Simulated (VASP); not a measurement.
# SnF2: NMR shieldings, part 2 of 3

What are the shielding tensors of SnF2? The cell has space group P2_12_12_1. The start is a cell from a database of measured crystal structures.

VASP 6.6.1, plane waves and PAW; the level of theory is named at each step.

So far. Step 2 (Ground state): The cell has a gap of 2.79 eV on this mesh and a pressure of +3.3 GPa, which holds the misfit of the given cell and coordinates with this functional, and any error of cutoff, mesh and data sets. Spin-orbit coupling is left out, which can shift or reorder these edges. Forces of up to 3.2 eV/Å remain in these settings, so the given coordinates are far from this level's minimum.

### 3. Shielding tensors

This step: chemical shifts by linear response (GIPAW), LDA; plane waves and PAW (Sn_d, F) (VASP 6.6.1).

LCHIMAG computes the induced currents by linear response. It needs tightly converged orbitals and a cutoff well above the default; LEFG adds the field gradients at no cost.

Contents of INCAR:

```
SYSTEM = SnF2
PREC = Accurate
ENCUT = 520
EDIFF = 1E-08
NELM = 100
ISMEAR = 0
SIGMA = 0.01
LREAL = Auto
ALGO = Normal
GGA = CA
NBANDS = 69
LWAVE = .FALSE.
LCHARG = .FALSE.
KPAR = 4
LCHIMAG = .TRUE.
LEFG = .TRUE.
DQ = 0.001
ICHIBARE = 1
LNMR_SYM_RED = .TRUE.
```

Contents of POSCAR:

```
SnF2
1.0
    4.9889000000      0.0000000000      0.0000000000
    0.0000000000      5.1392000000      0.0000000000
    0.0000000000      0.0000000000      8.4777000000
Sn F
4 8
Direct
    0.7260000000      0.5230000000      0.3700000000
    0.7740000000      0.4770000000      0.8700000000
    0.2260000000      0.9770000000      0.6300000000
    0.2740000000      0.0230000000      0.1300000000
    0.6220000000      0.7020000000      0.1150000000
    0.8780000000      0.2980000000      0.6150000000
    0.1220000000      0.7980000000      0.8850000000
    0.3780000000      0.2020000000      0.3850000000
    0.4590000000      0.6630000000      0.5040000000
    0.0410000000      0.3370000000      0.0040000000
    0.9590000000      0.8370000000      0.4960000000
    0.5410000000      0.1630000000      0.9960000000
```

Contents of KPOINTS:

```
Automatic mesh
0
Gamma
6 6 4
0 0 0
```

PAW data sets: Sn_d and F (LDA family, release 64).

Started as:

```
$ mpirun -np 4 vasp_std
```

The log of the run:

```text
[banner, memory and clock lines left out]
running    4 mpi-ranks, on    1 nodes
 distrk:  each k-point on    1 cores,    4 groups
 distr:  one band on    1 cores,    1 groups

 POSCAR found type information on POSCAR SnF
 POSCAR found :  2 types and      12 ions
 LDA part: xc-table for (Slater(with rela. corr.)+CA(PZ))
 , standard interpolation
 POSCAR, INCAR and KPOINTS ok, starting setup
 FFT: planning ... GRIDC
 FFT: planning ... GRID_SOFT
 FFT: planning ... GRID
 WAVECAR not read
 entering main loop
       N       E                     dE             d eps       ncg     rms          rms(c)
DAV:   1     0.175049200291E+04    0.17505E+04   -0.52574E+04  7605   0.228E+03
DAV:   2     0.304487742673E+03   -0.14460E+04   -0.13746E+04  7248   0.715E+02
DAV:   3    -0.369818079224E+02   -0.34147E+03   -0.32824E+03  7286   0.275E+02
DAV:   4    -0.668441377618E+02   -0.29862E+02   -0.29336E+02  7560   0.880E+01
DAV:   5    -0.678339850182E+02   -0.98985E+00   -0.98675E+00  7157   0.173E+01    0.151E+01
DAV:   6    -0.615185461209E+02    0.63154E+01   -0.22622E+01 10176   0.289E+01    0.619E+00
DAV:   7    -0.614144163271E+02    0.10413E+00   -0.19402E+00  6999   0.589E+00    0.323E+00
DAV:   8    -0.612887493178E+02    0.12567E+00   -0.27573E-01  8565   0.302E+00    0.809E-01
DAV:   9    -0.612785438166E+02    0.10206E-01   -0.31001E-02  9795   0.154E+00    0.242E-01
DAV:  10    -0.612792828423E+02   -0.73903E-03   -0.73300E-03  7614   0.543E-01    0.120E-01
DAV:  11    -0.612795332724E+02   -0.25043E-03   -0.95673E-04  7213   0.147E-01    0.534E-02
DAV:  12    -0.612795138720E+02    0.19400E-04   -0.22952E-04  9107   0.128E-01    0.300E-02
DAV:  13    -0.612795229755E+02   -0.91034E-05   -0.67962E-05  7448   0.409E-02    0.223E-02
DAV:  14    -0.612795176093E+02    0.53662E-05   -0.24330E-05  8892   0.385E-02    0.415E-03
DAV:  15    -0.612795179435E+02   -0.33420E-06   -0.56165E-06  7499   0.133E-02    0.284E-03
DAV:  16    -0.612795178973E+02    0.46253E-07   -0.68556E-07  8741   0.607E-03    0.607E-04
DAV:  17    -0.612795179140E+02   -0.16787E-07   -0.13981E-07  6566   0.202E-03    0.324E-04
DAV:  18    -0.612795179143E+02   -0.29104E-09   -0.51069E-09  3942   0.545E-04
ion   1
     0.0000000     0.4933530     0.1137096     0.5748870    -0.0360844     0.1660830
     0.0000571     0.4933530     0.1137096     0.5748870    -0.0360845     0.1660830
     0.0000787     0.4933529     0.1137097     0.5748870    -0.0360845     0.1660830
     0.0001083     0.4933529     0.1137097     0.5748870    -0.0360846     0.1660830
     0.0001492     0.4933528     0.1137098     0.5748870    -0.0360848     0.1660831

     0.0000000   -95.5218713   107.7558251    27.7598402  -172.8660810    70.2097890
     0.0000571   -95.5024549   107.7358173    27.7563231  -172.8337264    70.1971039
     0.0000787   -95.4920185   107.7251247    27.7545561  -172.8164428    70.1903495
     0.0001083   -95.4753485   107.7080830    27.7518089  -172.7889015    70.1795997
     0.0001492   -95.4488309   107.6810353    27.7475613  -172.7451967    70.1625630

ion   2
     0.0000000     0.4933530    -0.1137096     0.5748870     0.0360844     0.1660830
     0.0000571     0.4933530    -0.1137096     0.5748870     0.0360845     0.1660830
     0.0000787     0.4933529    -0.1137097     0.5748870     0.0360845     0.1660830
     0.0001083     0.4933529    -0.1137097     0.5748870     0.0360846     0.1660830
     0.0001492     0.4933528    -0.1137098     0.5748870     0.0360848     0.1660831

     0.0000000   -95.5218713  -107.7558251    27.7598402   172.8660810    70.2097890
     0.0000571   -95.5024549  -107.7358173    27.7563231   172.8337264    70.1971039
     0.0000787   -95.4920185  -107.7251247    27.7545561   172.8164428    70.1903495
     0.0001083   -95.4753485  -107.7080830    27.7518089   172.7889015    70.1795997
     0.0001492   -95.4488309  -107.6810353    27.7475613   172.7451967    70.1625630

ion   3
     0.0000000    -0.4933530     0.1137096     0.5748870     0.0360844     0.1660830
     0.0000571    -0.4933530     0.1137096     0.5748870     0.0360845     0.1660830
     0.0000787    -0.4933529     0.1137097     0.5748870     0.0360845     0.1660830
     0.0001083    -0.4933529     0.1137097     0.5748870     0.0360846     0.1660830
     0.0001492    -0.4933528     0.1137098     0.5748870     0.0360848     0.1660831

     0.0000000    95.5218713   107.7558251    27.7598402   172.8660810    70.2097890
     0.0000571    95.5024549   107.7358173    27.7563231   172.8337264    70.1971039
     0.0000787    95.4920185   107.7251247    27.7545561   172.8164428    70.1903495
     0.0001083    95.4753485   107.7080830    27.7518089   172.7889015    70.1795997
     0.0001492    95.4488309   107.6810353    27.7475613   172.7451967    70.1625630

ion   4
     0.0000000    -0.4933530    -0.1137096     0.5748870    -0.0360844     0.1660830
     0.0000571    -0.4933530    -0.1137096     0.5748870    -0.0360845     0.1660830
     0.0000787    -0.4933529    -0.1137097     0.5748870    -0.0360845     0.1660830
     0.0001083    -0.4933529    -0.1137097     0.5748870    -0.0360846     0.1660830
     0.0001492    -0.4933528    -0.1137098     0.5748870    -0.0360848     0.1660831

     0.0000000    95.5218713  -107.7558251    27.7598402  -172.8660810    70.2097890
     0.0000571    95.5024549  -107.7358173    27.7563231  -172.8337264    70.1971039
     0.0000787    95.4920185  -107.7251247    27.7545561  -172.8164428    70.1903495
     0.0001083    95.4753485  -107.7080830    27.7518089  -172.7889015    70.1795997
     0.0001492    95.4488309  -107.6810353    27.7475613  -172.7451967    70.1625630

ion   5
     0.0000000     7.3464293    -3.4637369    -5.6219195     3.0160529    -0.1562377
     0.0000310     7.3464292    -3.4637369    -5.6219195     3.0160529    -0.1562377
     0.0000427     7.3464292    -3.4637368    -5.6219194     3.0160529    -0.1562377
     0.0000588     7.3464291    -3.4637368    -5.6219194     3.0160528    -0.1562377
     0.0000810     7.3464288    -3.4637367    -5.6219192     3.0160527    -0.1562377

     0.0000000    29.8331471   -13.7404191   -22.1169480    11.9529217    -0.2905363
     0.0000310    29.8331357   -13.7404139   -22.1169396    11.9529171    -0.2905362
     0.0000427    29.8331281   -13.7404104   -22.1169341    11.9529141    -0.2905362
     0.0000588    29.8331153   -13.7404046   -22.1169247    11.9529090    -0.2905361
     0.0000810    29.8330938   -13.7403947   -22.1169089    11.9529004    -0.2905360

ion   6
     0.0000000     7.3464293     3.4637369    -5.6219195    -3.0160529    -0.1562377
     0.0000310     7.3464292     3.4637369    -5.6219195    -3.0160529    -0.1562377
[...]
RMM:  10    -0.331634456293E+03   -0.20085E-06   -0.37897E-07  9226   0.121E-03
RMM:  11    -0.331634456312E+03   -0.19783E-07   -0.73752E-08  6624   0.467E-04
RMM:  12    -0.331634456316E+03   -0.30543E-08   -0.55508E-09  4453   0.251E-04
BDIR= 3  IDIR= 1  IQ=  0
DAV:   1    -0.230751166513E+04   -0.23075E+04   -0.21345E-09  3732   0.319E-04
DAV:   2    -0.230751166513E+04    0.27285E-11   -0.68956E-10  3687   0.178E-04
       N       E                     dE             d eps       ncg     rms
RMM:   1    -0.302145276468E+03   -0.30215E+03   -0.52430E+02  8078   0.109E+02
RMM:   2    -0.329127837151E+03   -0.26983E+02   -0.13639E+02 11898   0.347E+01
RMM:   3    -0.331411942422E+03   -0.22841E+01   -0.66447E+00 12132   0.777E+00
RMM:   4    -0.331621489196E+03   -0.20955E+00   -0.49204E-01 12064   0.200E+00
RMM:   5    -0.331639130537E+03   -0.17641E-01   -0.59698E-02 12319   0.565E-01
RMM:   6    -0.331640808293E+03   -0.16778E-02   -0.32403E-03 12062   0.145E-01
RMM:   7    -0.331640947872E+03   -0.13958E-03   -0.51523E-04 12383   0.431E-02
RMM:   8    -0.331640963791E+03   -0.15919E-04   -0.29426E-05 12078   0.119E-02
RMM:   9    -0.331640965282E+03   -0.14910E-05   -0.57248E-06 11839   0.387E-03
RMM:  10    -0.331640965483E+03   -0.20059E-06   -0.38111E-07  9198   0.121E-03
RMM:  11    -0.331640965503E+03   -0.19980E-07   -0.75034E-08  6592   0.467E-04
RMM:  12    -0.331640965506E+03   -0.30041E-08   -0.54638E-09  4410   0.250E-04
BDIR= 3  IDIR= 1  IQ=  1
DAV:   1    -0.230750695676E+04   -0.23075E+04   -0.95922E-02  8871   0.140E+00
DAV:   2    -0.230750765021E+04   -0.69345E-03   -0.69345E-03  6939   0.384E-01
DAV:   3    -0.230750766982E+04   -0.19618E-04   -0.19618E-04  9028   0.676E-02
DAV:   4    -0.230750767033E+04   -0.50756E-06   -0.50747E-06  8539   0.960E-03
DAV:   5    -0.230750767034E+04   -0.13122E-07   -0.13049E-07  6469   0.135E-03
DAV:   6    -0.230750767035E+04   -0.51659E-09   -0.58309E-09  4079   0.439E-04
       N       E                     dE             d eps       ncg     rms
RMM:   1    -0.302147363688E+03   -0.30215E+03   -0.52436E+02  8077   0.109E+02
RMM:   2    -0.329133717484E+03   -0.26986E+02   -0.13642E+02 11900   0.347E+01
RMM:   3    -0.331416871718E+03   -0.22832E+01   -0.66531E+00 12133   0.778E+00
RMM:   4    -0.331626367757E+03   -0.20950E+00   -0.49077E-01 12064   0.200E+00
RMM:   5    -0.331644025132E+03   -0.17657E-01   -0.59842E-02 12324   0.566E-01
RMM:   6    -0.331645706852E+03   -0.16817E-02   -0.32434E-03 12071   0.145E-01
RMM:   7    -0.331645846669E+03   -0.13982E-03   -0.51664E-04 12397   0.432E-02
RMM:   8    -0.331645862640E+03   -0.15970E-04   -0.29476E-05 12095   0.119E-02
RMM:   9    -0.331645864137E+03   -0.14979E-05   -0.57579E-06 11865   0.388E-03
RMM:  10    -0.331645864339E+03   -0.20158E-06   -0.38236E-07  9228   0.121E-03
RMM:  11    -0.331645864359E+03   -0.20143E-07   -0.76292E-08  6621   0.466E-04
RMM:  12    -0.331645864362E+03   -0.29484E-08   -0.53938E-09  4448   0.249E-04
BDIR= 3  IDIR= 2  IQ= -1
DAV:   1    -0.230751073730E+04   -0.23075E+04   -0.96615E-02  8092   0.137E+00
DAV:   2    -0.230751142784E+04   -0.69054E-03   -0.69054E-03  7021   0.380E-01
DAV:   3    -0.230751144754E+04   -0.19700E-04   -0.19700E-04  8698   0.674E-02
DAV:   4    -0.230751144815E+04   -0.60681E-06   -0.60691E-06  8270   0.106E-02
DAV:   5    -0.230751144816E+04   -0.16453E-07   -0.16345E-07  7259   0.166E-03
DAV:   6    -0.230751144816E+04   -0.52114E-09   -0.53136E-09  4115   0.395E-04
       N       E                     dE             d eps       ncg     rms
RMM:   1    -0.304169863581E+03   -0.30417E+03   -0.53640E+02  8277   0.107E+02
RMM:   2    -0.329132266219E+03   -0.24962E+02   -0.12324E+02 11857   0.326E+01
RMM:   3    -0.331258250970E+03   -0.21260E+01   -0.51385E+00 12172   0.736E+00
RMM:   4    -0.331415404413E+03   -0.15715E+00   -0.44101E-01 12072   0.189E+00
RMM:   5    -0.331428891737E+03   -0.13487E-01   -0.40151E-02 12334   0.527E-01
RMM:   6    -0.331430128227E+03   -0.12365E-02   -0.30685E-03 12082   0.138E-01
RMM:   7    -0.331430230605E+03   -0.10238E-03   -0.32383E-04 12378   0.401E-02
RMM:   8    -0.331430242840E+03   -0.12235E-04   -0.30816E-05 12032   0.116E-02
RMM:   9    -0.331430244114E+03   -0.12746E-05   -0.41695E-06 11834   0.371E-03
RMM:  10    -0.331430244294E+03   -0.18001E-06   -0.46255E-07  9223   0.120E-03
RMM:  11    -0.331430244314E+03   -0.20021E-07   -0.65790E-08  6570   0.452E-04
RMM:  12    -0.331430244317E+03   -0.27690E-08   -0.69035E-09  4404   0.243E-04
BDIR= 3  IDIR= 2  IQ=  0
DAV:   1    -0.230751166513E+04   -0.23075E+04   -0.21340E-09  3732   0.319E-04
DAV:   2    -0.230751166513E+04    0.76852E-10   -0.69314E-10  3687   0.178E-04
       N       E                     dE             d eps       ncg     rms
RMM:   1    -0.304166020570E+03   -0.30417E+03   -0.53635E+02  8276   0.107E+02
RMM:   2    -0.329156641925E+03   -0.24991E+02   -0.12342E+02 11860   0.326E+01
RMM:   3    -0.331281133853E+03   -0.21245E+01   -0.51500E+00 12171   0.736E+00
RMM:   4    -0.331438367833E+03   -0.15723E+00   -0.44066E-01 12066   0.189E+00
RMM:   5    -0.331451916617E+03   -0.13549E-01   -0.40398E-02 12326   0.527E-01
RMM:   6    -0.331453160178E+03   -0.12436E-02   -0.30760E-03 12065   0.139E-01
RMM:   7    -0.331453263553E+03   -0.10338E-03   -0.32740E-04 12362   0.402E-02
RMM:   8    -0.331453275941E+03   -0.12388E-04   -0.31190E-05 12007   0.116E-02
RMM:   9    -0.331453277233E+03   -0.12924E-05   -0.42230E-06 11811   0.372E-03
RMM:  10    -0.331453277416E+03   -0.18281E-06   -0.47260E-07  9181   0.120E-03
RMM:  11    -0.331453277436E+03   -0.19989E-07   -0.65761E-08  6532   0.452E-04
RMM:  12    -0.331453277439E+03   -0.27322E-08   -0.66956E-09  4377   0.243E-04
BDIR= 3  IDIR= 2  IQ=  1
DAV:   1    -0.230751116924E+04   -0.23075E+04   -0.96619E-02  8076   0.137E+00
DAV:   2    -0.230751185976E+04   -0.69052E-03   -0.69052E-03  7021   0.380E-01
DAV:   3    -0.230751187948E+04   -0.19714E-04   -0.19714E-04  8703   0.675E-02
DAV:   4    -0.230751188008E+04   -0.59843E-06   -0.59846E-06  8257   0.106E-02
DAV:   5    -0.230751188009E+04   -0.16124E-07   -0.16060E-07  7251   0.165E-03
DAV:   6    -0.230751188009E+04   -0.44156E-09   -0.51774E-09  4110   0.391E-04
       N       E                     dE             d eps       ncg     rms
RMM:   1    -0.304174255853E+03   -0.30417E+03   -0.53647E+02  8276   0.107E+02
RMM:   2    -0.329172865158E+03   -0.24999E+02   -0.12347E+02 11861   0.326E+01
RMM:   3    -0.331302051062E+03   -0.21292E+01   -0.51546E+00 12171   0.736E+00
RMM:   4    -0.331459755218E+03   -0.15770E+00   -0.44312E-01 12074   0.190E+00
RMM:   5    -0.331473325393E+03   -0.13570E-01   -0.40451E-02 12334   0.528E-01
RMM:   6    -0.331474566280E+03   -0.12409E-02   -0.30678E-03 12083   0.138E-01
RMM:   7    -0.331474668181E+03   -0.10190E-03   -0.32321E-04 12373   0.400E-02
RMM:   8    -0.331474680484E+03   -0.12303E-04   -0.31287E-05 12034   0.116E-02
RMM:   9    -0.331474681778E+03   -0.12937E-05   -0.42222E-06 11841   0.372E-03
RMM:  10    -0.331474681962E+03   -0.18371E-06   -0.47645E-07  9220   0.120E-03
RMM:  11    -0.331474681982E+03   -0.20128E-07   -0.66274E-08  6566   0.453E-04
RMM:  12    -0.331474681984E+03   -0.27674E-08   -0.68815E-09  4404   0.243E-04
       N       E                     dE             d eps       ncg     rms
RLQ:   1    -0.174138922307E+02   -0.17414E+02   -0.84014E+02  9263   0.189E+02
RLQ:   2    -0.180502404333E+02   -0.63635E+00   -0.17819E+00 11685   0.390E+00
RLQ:   3    -0.181017069136E+02   -0.51466E-01   -0.11629E-01 11315   0.832E-01
RLQ:   4    -0.181072819501E+02   -0.55750E-02   -0.11095E-02 12001   0.240E-01
RLQ:   5    -0.181078105680E+02   -0.52862E-03   -0.18339E-03 12377   0.713E-02
RLQ:   6    -0.181078624490E+02   -0.51881E-04   -0.82087E-05 12042   0.178E-02
RLQ:   7    -0.181078662919E+02   -0.38430E-05   -0.14888E-05 12472   0.601E-03
RLQ:   8    -0.181078666711E+02   -0.37920E-06   -0.68321E-07 11241   0.147E-03
RLQ:   9    -0.181078667012E+02   -0.30040E-07   -0.10791E-07  7056   0.509E-04
RLQ:  10    -0.181078667037E+02   -0.24884E-08   -0.41441E-09  4205   0.232E-04
```

It took 65 min on 4 MPI ranks of AMD EPYC 9R45, shared host; peak memory 11 GiB; 4.2 h of CPU time.

(Continued in part 3 of 3.)

[Lines on the potential files, build, host, timing and source positions are cut from VASP's logs without a mark.]

[Logs are printed without paths, hosts, clocks, repeated set-up lines and the standing remarks that a program may print on its own settings, such as how far it seeks lower states.]

[Hosts, paths, dates, database ids (printed as entryN), source tags and the programs' standing remarks are cut or masked in the printed files.]
